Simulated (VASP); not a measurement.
# Li2S: Li into a neighbouring Li vacancy, part 5 of 5

Aim: the barrier for one hop in Li2S: Li into a neighbouring Li vacancy. The start is a cell from a database of measured crystal structures.

VASP 6.6.1; PBEsol; plane waves and PAW (S, Li).

So far. Step 3 (Relax the start): The run ended after 9 ionic steps, 0.407 eV below its first step, once the forces on the free atoms met EDIFFG = -0.05. Step 4 (Relax the end): The run ended after 9 ionic steps, 0.434 eV below its first step, once the forces on the free atoms met EDIFFG = -0.05.

The database entry behind the starting cell measured cold, so it need not match the best structure at ambient conditions.

### 5. Nudged elastic band (continued)

Parts of OUTCAR (step 5):

```text
NELECT = 96

 ion  position               nearest neighbor table
   1  1.000  1.000  0.001-  23 2.45  24 2.45  26 2.46  17 2.46  20 2.47  21 2.48  30 2.53  27 2.53

  tangential force (eV/A)        -0.403899
  left and right image   0.659134  0.657121 A

  tangential force (eV/A)        -0.401468
  left and right image   0.662951  0.661003 A

 E-fermi :   1.5564

 k-point     1 :       0.0000    0.0000    0.0000
  band No.  band energies     occupation
    ...
     44       0.8531      2.00000
     45       0.9188      2.00000
     46       1.1807      2.00000
     47       1.2288      2.00000
     48       1.2739      2.00000
     49       4.4655      0.00000
     50       5.1569      0.00000
     51       5.1810      0.00000
     52       5.2411      0.00000
     53       5.3245      0.00000
    ...

 POSITION                                       TOTAL-FORCE (eV/Angst)
 -----------------------------------------------------------------------------------
      5.66816      5.66661     11.36492         0.007608      0.007146      0.008991
      8.50376      8.50353     11.40535         0.006766      0.004887      0.028342
     11.36733     11.36380     11.35338        -0.004977     -0.002886      0.017775
      2.85020      5.68122      8.49088         0.003701     -0.011921      0.015433
      5.78698      8.40783      8.51364        -0.014480      0.028190      0.009291
      8.49339      5.65563      2.86293         0.005295     -0.006267      0.008537
      5.68313      2.84826      8.49162        -0.012187      0.002523      0.012374
      8.40865      5.78636      8.51463         0.029269     -0.016490      0.006537
      5.65833      8.49026      2.86260        -0.008166      0.007252      0.010094
     11.27978     11.27772      5.73220        -0.009454     -0.009410      0.013041
      5.71922      5.71832      5.68802         0.008560      0.008837      0.014761
      8.51890      8.51540      5.64232        -0.002915     -0.001772      0.004813
      7.08419      7.08127      4.26690        -0.001745     -0.000924      0.000565
      9.93162      9.92829      4.25849         0.004380      0.006869      0.002503
      7.12071      4.31278      7.07366        -0.029084      0.023335      0.045168
      9.90054      7.05608      7.07880        -0.006732      0.019352      0.028980
     12.73876      9.92311      7.10162        -0.011429      0.001715      0.014710
      4.31343      7.12047      7.07317         0.023885     -0.031202      0.045358
      7.06014      9.89767      7.07949         0.017069     -0.005424      0.026833
      9.92577     12.73676      7.10110         0.000248     -0.011375      0.015606
      7.09594      7.09595      9.98560         0.009804      0.006843     -0.036188
      9.90469      9.90258     10.06650         0.002790      0.001622     -0.003238
     12.79305     12.79119      9.89356        -0.001267     -0.001996      0.009014
      1.42365      1.42242      1.41641         0.005218      0.004429      0.042295
[...]
-----------------------------------------------------------------------------------
    total drift:                               -0.002945      0.004162     -0.021420

  FREE ENERGIE OF THE ION-ELECTRON SYSTEM (eV)
  ---------------------------------------------------
  free  energy   TOTEN  =      -141.2455818024 eV

  energy  without entropy=     -141.2455818024  energy(sigma->0) =     -141.24558180

  tangential force (eV/A)        -0.399065
  left and right image   0.667127  0.665181 A

[... 6 parts as in an earlier step ...]

[... 5 further parts left out ...]
```

Images along the path:

| image | path (A) | energy (eV) | Li25: x, y, z (Å) |
| --- | --- | --- | --- |
| 0 | 0.000 | 0.0000 | 4.244, 4.242, 1.588 |
| 1 | 0.667 | 0.1740 | 4.240, 4.240, 2.192 |
| 2 | 1.332 | 0.3477 | 4.255, 4.254, 2.832 |
| 3 | 1.998 | 0.1736 | 4.269, 4.268, 3.472 |
| 4 | 2.665 | 0.0006 | 4.266, 4.265, 4.074 |

This step gave:

```
electronic cycles                              : 67
path length (all atoms, rigid shifts included) : 2.665 Å
barrier                                        : 0.3477 eV
barrier in the reverse direction               : 0.3470 eV
barrier from a spline through the images       : 0.3476 eV
reaction energy                                : 6.49e-4 eV
```

What the program prints for this run, and its count of cycles, belong to image 1; the force that counts for the threshold is the band's, across the path.

### 6. Results

| Item | Value |
| --- | --- |
| hop | Li into a neighbouring Li vacancy |
| barrier | 0.348 eV |
| barrier in the reverse direction | 0.347 eV |
| barrier from a spline through the images | 0.348 eV |
| reaction energy | 6.5e-4 eV |
| path length (all atoms, rigid shifts included) | 2.67 Å |

**Reading.** The barrier is 0.35 eV forwards and 0.35 eV backwards. With an attempt frequency of 10¹³ per second, taken as a typical value, this barrier gives about 10^7 hops a second at 300 K. Both ends are alike and an image sits at the midpoint, which is the saddle if the path is symmetric. The band met its force threshold after 10 steps. Cell and mesh are small and were not tested. The band started on a straight line, so other routes may lie lower.

Wall times in the study that this comes from, which may hold more runs than are used here (VASP, PBEsol), all on 6 MPI ranks of Intel Xeon 6975P-C (Granite Rapids), shared host:

| run | formula | atoms | charge | k-mesh | cutoff | runs | wall time |
| --- | --- | --- | --- | --- | --- | --- | --- |
| cell relaxation | Li2S | 3 | 0 | 6×6×6 | 350 eV | 1 | 3 s |
| relaxation of atoms | Li23S12 | 35 | -1 | 2×2×1 | 280 eV | 2 | 31 to 32 s each |
| nudged elastic band | Li23S12 | 35 | -1 | 2×2×1 | 280 eV | 1 | 60 s |

[Lines on the potential files, build, host, timing and source positions are cut from VASP's logs without a mark.]

[Logs are printed without paths, hosts, clocks, repeated set-up lines and the standing remarks that a program may print on its own settings, such as how far it seeks lower states.]

[Hosts, paths, dates, database ids (printed as entryN), source tags and the programs' standing remarks are cut or masked in the printed files.]

[Runs that stopped without an error message from VASP are left out.]
